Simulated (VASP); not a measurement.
# SnPt (P6_3/mmc) in VASP: further runs

The runs below take SnPt through relaxation of cell and atoms, single point, with LDA, PBEsol.

Program: VASP 6.6.1. These are calculated values, not measurements. Logs are shortened: lines on timing, memory, paths and dates and some standing lists are left out, and cuts for length are marked.

**1. The cell of the first run**

Symmetry: P6_3/mmc, No. 194, hexagonal system. Conventional cell: a = 4.101 Å, b = 4.101 Å, c = 5.441 Å, α = 90.00°, β = 90.00°, γ = 120.00°. Within 3.7 Å of Sn (site symmetry -6m2) lie 6 Pt at 2.73 Å and 6 Sn at 3.61 Å. Pt (site symmetry -3m) has 2 Pt at 2.72 Å and 6 Sn at 2.73 Å within 3.6 Å.

**2. Relaxation of cell and atoms, LDA**

Input file INCAR:

```
PREC = Accurate ; ENCUT = 500
EDIFF = 1E-7 ; ISMEAR = -1
SIGMA = 0.1 ; LREAL = F
LASPH = T ; NELM = 120
ALGO = Normal ; ISIF = 3
LWAVE = F ; LCHARG = F
IBRION = 2 ; NSW = 80
EDIFFG = -0.01 ; GGA_COMPAT = F
NELMIN = 4
```

Input file KPOINTS:

```
regular mesh
0
Gamma
  5 5 4
```

Input file POSCAR:

```
SnPt
1.0
    4.1014000000      0.0000000000      0.0000000000
   -2.0507000000      3.5519165900      0.0000000000
    0.0000000000      0.0000000000      5.4405000000
Sn Pt
2 2
Direct
    0.3333333333      0.6666666667      0.2500000000
    0.6666666667      0.3333333333      0.7500000000
    0.0000000000      0.0000000000      0.0000000000
    0.0000000000      0.0000000000      0.5000000000
```

Potentials or basis: VASP PAW LDA potentials, release 64 (Sn_d, Pt).

Run with:

```bash
> cat potpaw_LDA.64/Sn_d/POTCAR potpaw_LDA.64/Pt/POTCAR > POTCAR
> mpirun -np 1 vasp_std > vasp.out
```

OUTCAR:

```text
PREC = Accurate
   ENCUT = 500
   EDIFF = 1E-7
   ISMEAR = -1
   LREAL = F
   LASPH = T
   NELM = 120
   ISIF = 3
   IBRION = 2
   NSW = 80
   EDIFFG = -0.01
   NELMIN = 4

 ion  position               nearest neighbor table
   1  0.333  0.667  0.250-   3 2.73   4 2.73   3 2.73   4 2.73   3 2.73   4 2.73   2 3.61   2 3.61
                             2 3.61   2 3.61   2 3.61   2 3.61
   2  0.667  0.333  0.750-   3 2.73   4 2.73   3 2.73   4 2.73   3 2.73   4 2.73   1 3.61   1 3.61
                             1 3.61   1 3.61   1 3.61   1 3.61
   3  0.000  0.000  0.000-   4 2.72   4 2.72   1 2.73   2 2.73   2 2.73   1 2.73   2 2.73   1 2.73

   4  0.000  0.000  0.500-   3 2.72   3 2.72   1 2.73   2 2.73   2 2.73   1 2.73   2 2.73   1 2.73

  LATTYP: Found a hexagonal cell.
 ALAT       =     4.1014000000
 C/A-ratio  =     1.3264982689

  Lattice vectors:

 A1 = (   4.1014000000,   0.0000000000,   0.0000000000)
 A2 = (  -2.0507000000,   3.5519165900,   0.0000000000)
 A3 = (   0.0000000000,   0.0000000000,   5.4405000000)

Analysis of symmetry for initial positions (statically):
=====================================================================
 Subroutine PRICEL returns:
 Original cell was already a primitive cell.

 Routine SETGRP: Setting up the symmetry group for a
 hexagonal supercell.

 Subroutine GETGRP returns: Found 24 space group operations
 (whereof 12 operations were pure point group operations)
 out of a pool of 24 trial point group operations.

The static configuration has the point symmetry D_3d.
 The point group associated with its full space group is D_6h.

Analysis of symmetry for dynamics (positions and initial velocities):
=====================================================================
 Subroutine PRICEL returns:
 Original cell was already a primitive cell.

 Routine SETGRP: Setting up the symmetry group for a
 hexagonal supercell.

 Subroutine GETGRP returns: Found 24 space group operations
 (whereof 12 operations were pure point group operations)
 out of a pool of 24 trial point group operations.

The dynamic configuration has the point symmetry D_3d.
 The point group associated with its full space group is D_6h.

 Subroutine INISYM returns: Found 24 space group operations
 (whereof 12 operations are pure point group operations),
 and found     1 'primitive' translations

----------------------------------------------------------------------------------------

                                     Primitive cell

  volume of cell :      79.2563

  direct lattice vectors                    reciprocal lattice vectors
     4.101400000  0.000000000  0.000000000     0.243819184  0.140769071  0.000000000
    -2.050700000  3.551916590  0.000000000     0.000000000  0.281538143  0.000000000
     0.000000000  0.000000000  5.440500000     0.000000000  0.000000000  0.183806635

  length of vectors
     4.101400000  4.101399999  5.440500000     0.281538143  0.281538143  0.183806635

  position of ions in fractional coordinates (direct lattice)
     0.333333333  0.666666667  0.250000000
     0.666666667  0.333333333  0.750000000
     0.000000000  0.000000000  0.000000000
     0.000000000  0.000000000  0.500000000

  ion indices of the primitive-cell ions
   primitive index   ion index
                 1           1
                 2           2
                 3           3
                 4           4

----------------------------------------------------------------------------------------

 KPOINTS: regular mesh

Automatic generation of k-mesh.
 Grid dimensions read from file:
 generate k-points for:    5    5    4

 Generating k-lattice:

  Cartesian coordinates                     Fractional coordinates (reciprocal lattice)
     0.048763837  0.028153814  0.000000000     0.200000000  0.000000000  0.000000000
     0.000000000  0.056307629  0.000000000     0.000000000  0.200000000  0.000000000
     0.000000000  0.000000000  0.045951659     0.000000000  0.000000000  0.250000000

  Length of vectors
     0.056307629  0.056307629  0.045951659

  Shift w.r.t. Gamma in fractional coordinates (k-lattice)
     0.000000000  0.000000000  0.000000000

 Subroutine IBZKPT returns following result:
 ===========================================

 Found     15 irreducible k-points:

 Following reciprocal coordinates:
            Coordinates               Weight
  0.000000  0.000000  0.000000      1.000000
  0.200000  0.000000  0.000000      6.000000
  0.400000  0.000000  0.000000      6.000000
  0.200000  0.200000  0.000000      6.000000
  0.400000  0.200000  0.000000      6.000000
  0.000000  0.000000  0.250000      2.000000
  0.200000  0.000000  0.250000     12.000000
  0.400000  0.000000  0.250000     12.000000
  0.200000  0.200000  0.250000     12.000000
  0.400000  0.200000  0.250000     12.000000
  0.000000  0.000000  0.500000      1.000000
  0.200000  0.000000  0.500000      6.000000
  0.400000  0.000000  0.500000      6.000000
  0.200000  0.200000  0.500000      6.000000
  0.400000  0.200000  0.500000      6.000000
   k-points           NKPTS =     15   k-points in BZ     NKDIM =     15   number of bands    NBANDS=     28
   number of dos      NEDOS =    301   number of ions     NIONS =      4
   total plane-waves  NPLWV =  36000
   dimension x,y,z NGX =    30 NGY =   30 NGZ =   40
   dimension x,y,z NGXF=    60 NGYF=   60 NGZF=   80
   ions per type =               2   2
   NGX,Y,Z   is equivalent  to a cutoff of  12.16, 12.16, 12.22 a.u.
   NGXF,Y,Z  is equivalent  to a cutoff of  24.32, 24.32, 24.45 a.u.
 SYSTEM =  unknown system
   PREC   = accura    normal or accurate (medium, high low for compatibility)
   ISTART =      0    job   : 0-new  1-cont  2-samecut
   ICHARG =      2    charge: 1-file 2-atom 10-const
   ISPIN  =      1    spin polarized calculation?
   LNONCOLLINEAR =      F non collinear calculations
   LSORBIT =      F    spin-orbit coupling
   LASPH  =      T    aspherical Exc in radial PAW
   ENCUT  =  500.0 eV  36.75 Ry    6.06 a.u.   7.48  7.48  9.92*2*pi/ulx,y,z
   NELM   =    120;   NELMIN=  4; NELMDL= -5     # of ELM steps
   EDIFF  = 0.1E-06   stopping-criterion for ELM
   LREAL  =      F    real-space projection
   EDIFFG = -.1E-01   stopping-criterion for IOM
   NSW    =     80    number of steps for IOM
   IBRION =      2    ionic relax: 0-MD 1-quasi-New 2-CG
   NFREE  =      1    steps in history (QN), initial steepest desc. (CG)
   ISIF   =      3    stress and relaxation
   ISYM   =      2    0-nonsym 1-usesym 2-fastsym
   POTIM  = 0.5000    time-step for ionic-motion
   TEBEG  =    0.0;   TEEND  =   0.0 temperature during run
   PSTRESS=    0.0 pullay stress
   NELECT =      48.0000    total number of electrons
   NUPDOWN=      -1.0000    fix difference up-down
   EMIN   =  10.00;   EMAX   =-10.00  energy-range for DOS
   EFERMI =   0.00;   METHOD = LEGACY
   ISMEAR =    -1;   SIGMA  =   0.10  broadening in eV -4-tet -1-fermi 0-gaus
   EFERMI_NEDOS =   21; number of points for ismear=-14 and -15
   IALGO  =     38    algorithm
   IMIX   =      4    mixing-type and parameters
     AMIX     =   0.40;   BMIX     =  1.00
     AMIX_MAG =   1.60;   BMIX_MAG =  1.00
  volume/ion in A,a.u.               =      19.81       133.71
  Fermi-wavevector in a.u.,A,eV,Ry     =   1.385088  2.617437 26.102349  1.918469
  Thomas-Fermi vector in A             =   2.509531
   LORBIT       =      0    0 simple, 1 ext, 2 COOP (PROOUT), +10 PAW based schemes
   GGA     = CA    functional components
   LHFCALC =     F    Hartree Fock is set to
   AEXX    =    0.0000 exact exchange contribution
   IVDW    =     0    specifies the selected vdW correction
   LEPSILON=     F    determine dielectric tensor
   LRPA    =     F    only Hartree local field effects (RPA)
 conjugate gradient relaxation of ions
 non-spin polarized calculation
  energy-cutoff  :      500.00
  volume of cell :       79.26
 maximum number of plane-waves:      2041
 NGX is ok and might be reduce to    30
   NGX = 15   NGY = 15   NGZ = 19

--------------------------------------- Ionic step        1  -------------------------------------------

 number of electron      48.0000016 magnetization

 Free energy of the ion-electron system (eV)
  ---------------------------------------------------
  ext. energy  EPLUGINS =         0.00000000
  ---------------------------------------------------
  free energy    TOTEN  =       -26.41512062 eV

  energy without entropy =      -26.37195009  energy(sigma->0) =      -26.39353535

------------------------ aborting loop because EDIFF is reached ----------------------------------------

  FORCE on cell =-STRESS in cart. coord.  units (eV):
  Direction    XX          YY          ZZ          XY          YZ          ZX
  --------------------------------------------------------------------------------------
  -------------------------------------------------------------------------------------
  Total       -0.2832432     -0.2832432     -0.9271190     -0.0000000      0.0000000      0.0000000
  in kB       -5.7258018     -5.7258018    -18.7418466     -0.0000000      0.0000000      0.0000000
  external PRESSURE =     -10.0644834 kB  Pullay stress =       0.0000000 kB

 VOLUME and BASIS-vectors are now :
 -----------------------------------------------------------------------------
  energy-cutoff  :      500.00
  volume of cell :       79.26
      direct lattice vectors                 reciprocal lattice vectors
     4.101400000  0.000000000  0.000000000     0.243819184  0.140769071  0.000000000
    -2.050700000  3.551916590  0.000000000     0.000000000  0.281538143  0.000000000
     0.000000000  0.000000000  5.440500000     0.000000000  0.000000000  0.183806635

 POSITION                                       TOTAL-FORCE (eV/Angst)
 -----------------------------------------------------------------------------------
     -0.00000      2.36794      1.36013        -0.000000      0.000000      0.000000
      2.05070      1.18397      4.08038         0.000000     -0.000000      0.000000
      0.00000      0.00000      0.00000        -0.000000      0.000000      0.000000
      0.00000      0.00000      2.72025        -0.000000      0.000000      0.000000
 -----------------------------------------------------------------------------------
    total drift:                               -0.000000      0.000000      0.000000

  FREE ENERGIE OF THE ION-ELECTRON SYSTEM (eV)
  ---------------------------------------------------
  free  energy   TOTEN  =       -26.4151206151 eV

  energy  without entropy=      -26.3719500897  energy(sigma->0) =      -26.39353535

--------------------------------------- Ionic step        2  -------------------------------------------

 number of electron      48.0000014 magnetization

 E-fermi :  10.0621     XC(G=0): -12.0737

 val. band max:        9.8954107177   @ k =   0.2000   0.0000   0.2500
 cond. band min:      10.1227596764   @ k =   0.4000   0.0000   0.2500
 fundamental gap:      0.2273489587
 Fermi energy:        10.0621128287

 k-point     1 :       0.0000    0.0000    0.0000
  band No.  band energies     occupation
      1     -11.4578      2.00000
      2     -11.4578      2.00000
      3     -11.3946      2.00000
      4     -11.3946      2.00000
      5     -11.3931      2.00000
      6     -11.3741      2.00000
[... 20 lines left out ...]
     27      14.8757      0.00000
[... 493 lines left out ...]
 POSITION                                       TOTAL-FORCE (eV/Angst)
 -----------------------------------------------------------------------------------
     -0.00000      2.36478      1.35418         0.000000     -0.000000     -0.000000
      2.04796      1.18239      4.06253        -0.000000      0.000000      0.000000
     -0.00000      0.00000      0.00000         0.000000      0.000000     -0.000000
     -0.00000      0.00000      2.70835        -0.000000     -0.000000     -0.000000
 -----------------------------------------------------------------------------------
    total drift:                               -0.000000      0.000000      0.000000

  FREE ENERGIE OF THE ION-ELECTRON SYSTEM (eV)
  ---------------------------------------------------
  free  energy   TOTEN  =       -26.4175429822 eV

  energy  without entropy=      -26.3745060101  energy(sigma->0) =      -26.39602450

--------------------------------------- Ionic step        4  -------------------------------------------

 number of electron      48.0000022 magnetization

 Free energy of the ion-electron system (eV)
  ---------------------------------------------------
  ext. energy  EPLUGINS =         0.00000000
  ---------------------------------------------------
  free energy    TOTEN  =       -26.41783354 eV

  energy without entropy =      -26.37535823  energy(sigma->0) =      -26.39659588

 E-fermi :   9.8674     XC(G=0): -12.0077

 val. band max:        9.6902207845   @ k =   0.2000   0.0000   0.2500
 cond. band min:       9.9362958624   @ k =   0.4000   0.0000   0.2500
 fundamental gap:      0.2460750779
 Fermi energy:         9.8674080520

 k-point     1 :       0.0000    0.0000    0.0000
  band No.  band energies     occupation
      1     -11.6350      2.00000
      2     -11.6350      2.00000
      3     -11.5735      2.00000
      4     -11.5734      2.00000
      5     -11.5734      2.00000
      6     -11.5545      2.00000
[... 20 lines left out ...]
     27      14.6320      0.00000
[... 455 lines left out ...]
 POSITION                                       TOTAL-FORCE (eV/Angst)
 -----------------------------------------------------------------------------------
     -0.00000      2.36834      1.35200        -0.000000     -0.000000      0.000000
      2.05104      1.18417      4.05601         0.000000      0.000000     -0.000000
      4.10209      0.00000      5.40801         0.000000      0.000000      0.000000
      4.10209      0.00000      2.70400         0.000000     -0.000000      0.000000
 -----------------------------------------------------------------------------------
    total drift:                               -0.000000      0.000000      0.000000

  FREE ENERGIE OF THE ION-ELECTRON SYSTEM (eV)
  ---------------------------------------------------
  free  energy   TOTEN  =       -26.4178335397 eV

  energy  without entropy=      -26.3753582288  energy(sigma->0) =      -26.39659588

 reached required accuracy - stopping structural energy minimisation
```

Wall time 86 s (1 thread of Intel Xeon (Emerald Rapids), shared host); peak memory 0.18 GiB.

What came out:

```yaml
Free_energy: -26.4178 eV
Relaxed_volume: 19.70 Å³/atom
Relaxed_cell: a = 4.102 Å, b = 4.102 Å, c = 5.408 Å, α = 90.00°, β = 90.00°, γ = 120.00°
Space_group_after_relaxing_to_0.1_Å: P6_3/mmc (No. 194)
Energy_gained_by_relaxing: 0.7 meV/atom
Ionic_steps: 4
Pressure_after_relaxing: 0.0 GPa
Band_gap_on_the_k_mesh: zero (bands 24 and 25 overlap by 3.78 eV)
```

Step by step:
```csv
step,energy change (eV),largest force (eV/Å),pressure (GPa),volume (Å³)
1,0.0000,0.0000,-1.01,79.26
2,0.0036,0.0000,2.04,77.84
3,-0.0024,0.0000,0.14,78.70
4,-0.0027,0.0000,-0.03,78.81
```

Final structure:
```
Sn Pt
1.0
     4.10209    0.00000    0.00000
    -2.05104    3.55251    0.00000
     0.00000    0.00000    5.40801
Sn Pt
2 2
Direct
  0.33333 0.66667 0.25000
  0.66667 0.33333 0.75000
  0.00000 0.00000 0.00000
  0.00000 0.00000 0.50000
```

Caveat: spin-orbit coupling is left out, which moves the levels of the heavy elements. LDA usually gives volumes a few per cent too small.

(Part 1 of 2 ends here.)

The gap in the log of VASP goes by the Fermi energy; the results here count the filled bands.